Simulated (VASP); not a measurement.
# KP2Rh2 (I4/mmm) in VASP: single point with r2SCAN

Aim: the single point of KP2Rh2 with r2SCAN.

All numbers are computed with VASP 6.6.1; they aren't measurements. Logs are shortened: lines on timing, memory, paths and dates and some standing lists are left out, and cuts for length are marked.

### Step 1. The cell of the first run

The structure is tetragonal, space group I4/mmm (No. 139). The conventional cell has a = 3.886 Å, b = 3.886 Å, c = 13.363 Å, α = 90.00°, β = 90.00°, γ = 90.00°. Within 4.7 Å of K (site symmetry 4/mmm) lie 10 P at 3.43 to 4.63 Å and 8 Rh at 3.86 Å and 4 K at 3.89 Å. P (site symmetry 4mm) has 4 Rh at 2.33 Å within 3.1 Å. Rh (site symmetry -4m2) has 4 P at 2.33 Å and 4 Rh at 2.75 Å within 3.1 Å.

### Step 2. Single point, r2SCAN (uniaxial strain along c: +1.5 %)

POSCAR

```
KP2Rh2
1.0
    3.8864833926      0.0000000000      0.0000000000
    0.0000000000      3.8864833926      0.0000000000
    0.0000000000      0.0000000000     13.3630128160
K P Rh
2 4 4
Direct
    0.0000000000      0.0000000000      0.0000000000
    0.5000000000      0.5000000000      0.5000000000
    0.0000000000      0.0000000000      0.3462675101
    0.5000000000      0.5000000000      0.1537324899
    0.5000000000      0.5000000000      0.8462675101
    0.0000000000      0.0000000000      0.6537324899
    0.0000000000      0.5000000000      0.2500000000
    0.5000000000      0.0000000000      0.2500000000
    0.5000000000      0.0000000000      0.7500000000
    0.0000000000      0.5000000000      0.7500000000
```

INCAR.step1

```
  PREC = Accurate
  ENCUT = 520
  ISMEAR = 0
  SIGMA = 0.1
  LREAL = F
  LASPH = T
  NELM = 60
  NBANDS = 60
  GGA = PE
  ALGO = Normal
  EDIFF = 1E-4
  LWAVE = T
  LCHARG = F
  KPAR = 4
```

INCAR.step2

```
  PREC = Accurate
  ENCUT = 520
  EDIFF = 1E-7
  ISMEAR = 0
  SIGMA = 0.1
  LREAL = F
  LASPH = T
  NELM = 60
  ALGO = Normal
  ISIF = 2
  LWAVE = F
  LCHARG = T
  METAGGA = R2SCAN
  LMIXTAU = T
  LVHAR = T
  NBANDS = 60
  ISTART = 1
  KPAR = 4
```

KPOINTS

```
Automatic mesh
0
Gamma
  10 10 4
```

Potentials or basis: VASP PAW PBE potentials, release 64 (K_sv, P, Rh_pv).

Run with:

```bash
> cat potpaw_PBE.64/K_sv/POTCAR potpaw_PBE.64/P/POTCAR potpaw_PBE.64/Rh_pv/POTCAR > POTCAR
> cp INCAR.step1 INCAR
> mpirun -np 4 vasp_std > vasp.out
> cp INCAR.step2 INCAR
> mpirun -np 4 vasp_std > vasp.out
```

OUTCAR:

```text
PREC = Accurate
   ENCUT = 520
   EDIFF = 1E-7
   ISMEAR = 0
   LREAL = F
   LASPH = T
   NELM = 60
   ISIF = 2
   METAGGA = R2SCAN
   ISTART = 1

 ion  position               nearest neighbor table
   1  0.000  0.000  0.000-
   2  0.500  0.500  0.500-
   3  0.000  0.000  0.346-   7 2.33   8 2.33   7 2.33   8 2.33
   4  0.500  0.500  0.154-   7 2.33   8 2.33   8 2.33   7 2.33
   5  0.500  0.500  0.846-   9 2.33  10 2.33   9 2.33  10 2.33
   6  0.000  0.000  0.654-   9 2.33  10 2.33  10 2.33   9 2.33
   7  0.000  0.500  0.250-   3 2.33   4 2.33   3 2.33   4 2.33   8 2.75   8 2.75   8 2.75   8 2.75

   8  0.500  0.000  0.250-   3 2.33   4 2.33   4 2.33   3 2.33   7 2.75   7 2.75   7 2.75   7 2.75

   9  0.500  0.000  0.750-   5 2.33   6 2.33   5 2.33   6 2.33  10 2.75  10 2.75  10 2.75  10 2.75

  10  0.000  0.500  0.750-   5 2.33   6 2.33   6 2.33   5 2.33   9 2.75   9 2.75   9 2.75   9 2.75

  LATTYP: Found a simple tetragonal cell.
 ALAT       =     3.8864833926
 C/A-ratio  =     3.4383300959

  Lattice vectors:

 A1 = (   3.8864833926,   0.0000000000,   0.0000000000)
 A2 = (   0.0000000000,   3.8864833926,   0.0000000000)
 A3 = (   0.0000000000,   0.0000000000,  13.3630128160)

Analysis of symmetry for initial positions (statically):
=====================================================================
 Subroutine PRICEL returns following result:

  LATTYP: Found a body centered tetragonal cell.
 ALAT       =     3.8864833926
 C/A-ratio  =     3.4383300959

  Lattice vectors:

 A1 = (  -1.9432416963,   1.9432416963,   6.6815064080)
 A2 = (   1.9432416963,  -1.9432416963,   6.6815064080)
 A3 = (   1.9432416963,   1.9432416963,  -6.6815064080)

   2 primitive cells build up your supercell.

 Routine SETGRP: Setting up the symmetry group for a
 simple tetragonal supercell.

 Subroutine GETGRP returns: Found 16 space group operations
 (whereof 16 operations were pure point group operations)
 out of a pool of 16 trial point group operations.

The static configuration has the point symmetry D_4h.

Analysis of symmetry for dynamics (positions and initial velocities):
=====================================================================
 Subroutine PRICEL returns following result:

  LATTYP: Found a body centered tetragonal cell.
 ALAT       =     3.8864833926
 C/A-ratio  =     3.4383300959

  Lattice vectors:

 A1 = (  -1.9432416963,   1.9432416963,   6.6815064080)
 A2 = (   1.9432416963,  -1.9432416963,   6.6815064080)
 A3 = (   1.9432416963,   1.9432416963,  -6.6815064080)

   2 primitive cells build up your supercell.

 Routine SETGRP: Setting up the symmetry group for a
 simple tetragonal supercell.

 Subroutine GETGRP returns: Found 16 space group operations
 (whereof 16 operations were pure point group operations)
 out of a pool of 16 trial point group operations.

The dynamic configuration has the point symmetry D_4h.

 Subroutine INISYM returns: Found 16 space group operations
 (whereof 16 operations are pure point group operations),
 and found     2 'primitive' translations

----------------------------------------------------------------------------------------

                                     Primitive cell

  volume of cell :     100.9225

  direct lattice vectors                    reciprocal lattice vectors
    -1.943241696  1.943241696  6.681506408    -0.000000000  0.257302013  0.074833424
     1.943241696 -1.943241696  6.681506408     0.257302013  0.000000000  0.074833424
     1.943241696  1.943241696 -6.681506408     0.257302013  0.257302013 -0.000000000

  length of vectors
     7.224604104  7.224604104  7.224604104     0.267963369  0.267963369  0.363879996

  position of ions in fractional coordinates (direct lattice)
     0.000000000  0.000000000  0.000000000
     0.346267510  0.346267510  1.000000000
     0.653732490  0.653732490  1.000000000
     0.750000000  0.250000000  0.500000000
     0.250000000  0.750000000  0.500000000

  ion indices of the primitive-cell ions
   primitive index   ion index
                 1           1
                 2           3
                 3           6
                 4           7
                 5           8

----------------------------------------------------------------------------------------

 KPOINTS: Automatic mesh

Automatic generation of k-mesh.
 Grid dimensions read from file:
 generate k-points for:   10   10    4

 Generating k-lattice:

  Cartesian coordinates                     Fractional coordinates (reciprocal lattice)
     0.025730201  0.000000000  0.000000000     0.100000000  0.000000000  0.000000000
     0.000000000  0.025730201  0.000000000     0.000000000  0.100000000  0.000000000
     0.000000000  0.000000000  0.018708356     0.000000000  0.000000000  0.250000000

  Length of vectors
     0.025730201  0.025730201  0.018708356

  Shift w.r.t. Gamma in fractional coordinates (k-lattice)
     0.000000000  0.000000000  0.000000000

 Subroutine IBZKPT returns following result:
 ===========================================

 Found     63 irreducible k-points:

 Following reciprocal coordinates:
            Coordinates               Weight
  0.000000  0.000000  0.000000      1.000000
  0.100000  0.000000  0.000000      4.000000
  0.200000  0.000000  0.000000      4.000000
  0.300000  0.000000  0.000000      4.000000
  0.400000  0.000000  0.000000      4.000000
  0.500000  0.000000  0.000000      2.000000
[... 16 lines left out ...]
  0.100000  0.000000  0.250000      8.000000
  0.200000  0.000000  0.250000      8.000000
 [... further k-points ...]
   k-points           NKPTS =     63   k-points in BZ     NKDIM =     63   number of bands    NBANDS=     60
   number of dos      NEDOS =    301   number of ions     NIONS =     10
   total plane-waves  NPLWV =  90000
   dimension x,y,z NGX =    30 NGY =   30 NGZ =  100
   dimension x,y,z NGXF=    60 NGYF=   60 NGZF=  200
   ions per type =               2   4   4
   NGX,Y,Z   is equivalent  to a cutoff of  12.83, 12.83, 12.44 a.u.
   NGXF,Y,Z  is equivalent  to a cutoff of  25.67, 25.67, 24.88 a.u.
 SYSTEM =  unknown system
   PREC   = accura    normal or accurate (medium, high low for compatibility)
   ISTART =      1    job   : 0-new  1-cont  2-samecut
   ICHARG =      0    charge: 1-file 2-atom 10-const
   ISPIN  =      1    spin polarized calculation?
   LNONCOLLINEAR =      F non collinear calculations
   LSORBIT =      F    spin-orbit coupling
   LASPH  =      T    aspherical Exc in radial PAW
   ENCUT  =  520.0 eV  38.22 Ry    6.18 a.u.   7.23  7.23 24.85*2*pi/ulx,y,z
   NELM   =     60;   NELMIN=  2; NELMDL=  0     # of ELM steps
   EDIFF  = 0.1E-06   stopping-criterion for ELM
   LREAL  =      F    real-space projection
   EDIFFG = 0.1E-05   stopping-criterion for IOM
   NSW    =      0    number of steps for IOM
   IBRION =     -1    ionic relax: 0-MD 1-quasi-New 2-CG
   NFREE  =      0    steps in history (QN), initial steepest desc. (CG)
   ISIF   =      2    stress and relaxation
   ISYM   =      2    0-nonsym 1-usesym 2-fastsym
   POTIM  = 0.5000    time-step for ionic-motion
   TEBEG  =    0.0;   TEEND  =   0.0 temperature during run
   PSTRESS=    0.0 pullay stress
   NELECT =      98.0000    total number of electrons
   NUPDOWN=      -1.0000    fix difference up-down
   EMIN   =  10.00;   EMAX   =-10.00  energy-range for DOS
   EFERMI =   0.00;   METHOD = LEGACY
   ISMEAR =     0;   SIGMA  =   0.10  broadening in eV -4-tet -1-fermi 0-gaus
   EFERMI_NEDOS =   21; number of points for ismear=-14 and -15
   IALGO  =     38    algorithm
   IMIX   =      4    mixing-type and parameters
     AMIX     =   0.40;   BMIX     =  1.00
     AMIX_MAG =   1.60;   BMIX_MAG =  1.00
  volume/ion in A,a.u.               =      20.18       136.21
  Fermi-wavevector in a.u.,A,eV,Ry     =   1.286701  2.431512 22.525786  1.655599
  Thomas-Fermi vector in A             =   2.418759
   LORBIT       =      0    0 simple, 1 ext, 2 COOP (PROOUT), +10 PAW based schemes
   METAGGA = R2SCAN    functional components
   LHFCALC =     F    Hartree Fock is set to
   AEXX    =    0.0000 exact exchange contribution
   IVDW    =     0    specifies the selected vdW correction
   LEPSILON=     F    determine dielectric tensor
   LRPA    =     F    only Hartree local field effects (RPA)
 non-spin polarized calculation
 Gauss-broadening in eV      SIGMA  =   0.10
  energy-cutoff  :      520.00
  volume of cell :      201.85
 maximum number of plane-waves:      5480
 NGX is ok and might be reduce to    30
   NGX = 15   NGY = 15   NGZ = 49

 number of electron      98.0000016 magnetization

 Free energy of the ion-electron system (eV)
  ---------------------------------------------------
  ext. energy  EPLUGINS =         0.00000000
  ---------------------------------------------------
  free energy    TOTEN  =      -152.96736320 eV

  energy without entropy =     -152.95125081  energy(sigma->0) =     -152.95930700

 E-fermi :   6.2683     XC(G=0): -10.7809

 val. band max:        6.2364517938   @ k =   0.3000   0.3000   0.0000
 cond. band min:       6.2752759907   @ k =   0.4000   0.3000   0.0000
 fundamental gap:      0.0388241969
 Fermi energy:         6.2683347912

 k-point     1 :       0.0000    0.0000    0.0000
  band No.  band energies     occupation
      1     -42.8327      2.00000
      2     -42.8327      2.00000
      3     -42.8327      2.00000
      4     -42.8327      2.00000
      5     -42.5165      2.00000
      6     -42.5165      2.00000
[... 52 lines left out ...]
     59      10.2263      0.00000
     60      10.6324      0.00000

 k-point     2 :       0.1000    0.0000    0.0000
  band No.  band energies     occupation
      1     -42.8259      2.00000
      2     -42.8259      2.00000
      3     -42.8251      2.00000
      4     -42.8251      2.00000
      5     -42.5252      2.00000
      6     -42.5252      2.00000
[... 1375 lines left out ...]
     59      10.3484      0.00000
     60      10.4726      0.00000

 k-point    24 :       0.2000    0.0000    0.2500
  band No.  band energies     occupation
      1     -42.8058      2.00000
      2     -42.8058      2.00000
      3     -42.8029      2.00000
      4     -42.8029      2.00000
      5     -42.5502      2.00000
      6     -42.5502      2.00000
[... 52 lines left out ...]
     59      10.5443      0.00000
     60      11.0683      0.00000

 [... further k-points ...]

------------------------ aborting loop because EDIFF is reached ----------------------------------------

  FORCE on cell =-STRESS in cart. coord.  units (eV):
  Direction    XX          YY          ZZ          XY          YZ          ZX
  --------------------------------------------------------------------------------------
  -------------------------------------------------------------------------------------
  Total        0.1145583      0.1145583     -1.7955085      0.0000000     -0.0000000      0.0000000
  in kB        0.9093249      0.9093249    -14.2521386      0.0000000     -0.0000000      0.0000000
  external PRESSURE =      -4.1444962 kB  Pullay stress =       0.0000000 kB

 VOLUME and BASIS-vectors are now :
 -----------------------------------------------------------------------------
  energy-cutoff  :      520.00
  volume of cell :      201.85
      direct lattice vectors                 reciprocal lattice vectors
     3.886483393  0.000000000  0.000000000     0.257302013  0.000000000  0.000000000
     0.000000000  3.886483393  0.000000000     0.000000000  0.257302013  0.000000000
     0.000000000  0.000000000 13.363012816     0.000000000  0.000000000  0.074833424

 POSITION                                       TOTAL-FORCE (eV/Angst)
 -----------------------------------------------------------------------------------
      0.00000      0.00000      0.00000         0.000000     -0.000000      0.000000
      1.94324      1.94324      6.68151         0.000000     -0.000000      0.000000
      0.00000      0.00000      4.62718         0.000000     -0.000000     -0.197285
      1.94324      1.94324      2.05433         0.000000     -0.000000      0.197285
      1.94324      1.94324     11.30868         0.000000      0.000000     -0.197285
      0.00000      0.00000      8.73584         0.000000      0.000000      0.197285
      0.00000      1.94324      3.34075         0.000000     -0.000000     -0.000000
      1.94324      0.00000      3.34075        -0.000000     -0.000000      0.000000
      1.94324      0.00000     10.02226        -0.000000      0.000000     -0.000000
      0.00000      1.94324     10.02226        -0.000000     -0.000000      0.000000
 -----------------------------------------------------------------------------------
    total drift:                                0.000000      0.000000      0.000000

  FREE ENERGIE OF THE ION-ELECTRON SYSTEM (eV)
  ---------------------------------------------------
  free  energy   TOTEN  =      -152.9673631952 eV

  energy  without entropy=     -152.9512508134  energy(sigma->0) =     -152.95930700
```

It took 6.2 min on 4 MPI ranks of Intel Xeon 6975P-C (Granite Rapids), shared host; peak memory 0.73 GiB.

Results:

- Free energy: -152.9674 eV
- Pressure: -0.4 GPa
- Largest force: 0.197 eV/Å
- Band gap on the k mesh: zero (bands 49 and 50 overlap by 2.78 eV)

Forces in eV/Å, atoms in the order of the input:
```
K    0.000  0.000  0.000
K    0.000  0.000  0.000
P    0.000  0.000 -0.197
P    0.000  0.000  0.197
P    0.000  0.000 -0.197
P    0.000  0.000  0.197
Rh   0.000  0.000  0.000
Rh   0.000  0.000  0.000
Rh   0.000  0.000  0.000
Rh   0.000  0.000  0.000
```

Stress tensor (GPa, compression positive):
```
 0.09  0.00  0.00
 0.00  0.09  0.00
 0.00  0.00 -1.43
```

Levels at points of the mesh, in eV from the Fermi level:
| k point | band 45 | band 46 | band 47 | band 48 | band 49 | band 50 | band 51 | band 52 |
| --- | --- | --- | --- | --- | --- | --- | --- | --- |
| (0.00, 0.00, 0.00) | -0.65 | -0.65 | -0.60 | -0.60 | -0.15 | -0.15 | -0.13 | 1.92 |
| (0.50, 0.00, 0.00) | -2.68 | -2.68 | -2.33 | -2.33 | 0.63 | 0.63 | 1.55 | 1.55 |
| (0.50, 0.50, 0.00) | -2.30 | -2.30 | -2.30 | -2.30 | -1.74 | -1.74 | -1.66 | -1.66 |
| (0.00, 0.00, 0.50) | -0.62 | -0.62 | -0.62 | -0.62 | -0.15 | -0.15 | 0.96 | 0.96 |
| (0.50, 0.00, 0.50) | -2.63 | -2.63 | -2.39 | -2.39 | 1.04 | 1.04 | 1.06 | 1.06 |
| (0.50, 0.50, 0.50) | -2.30 | -2.30 | -2.30 | -2.30 | -1.70 | -1.70 | -1.70 | -1.70 |

Caveat: the cell differs from its parent crystal (uniaxial strain along c: +1.5 %); the PAW data sets were made with another functional, which shifts forces and pressure a little.

The gap in the log of VASP goes by the Fermi energy; the results here count the filled bands.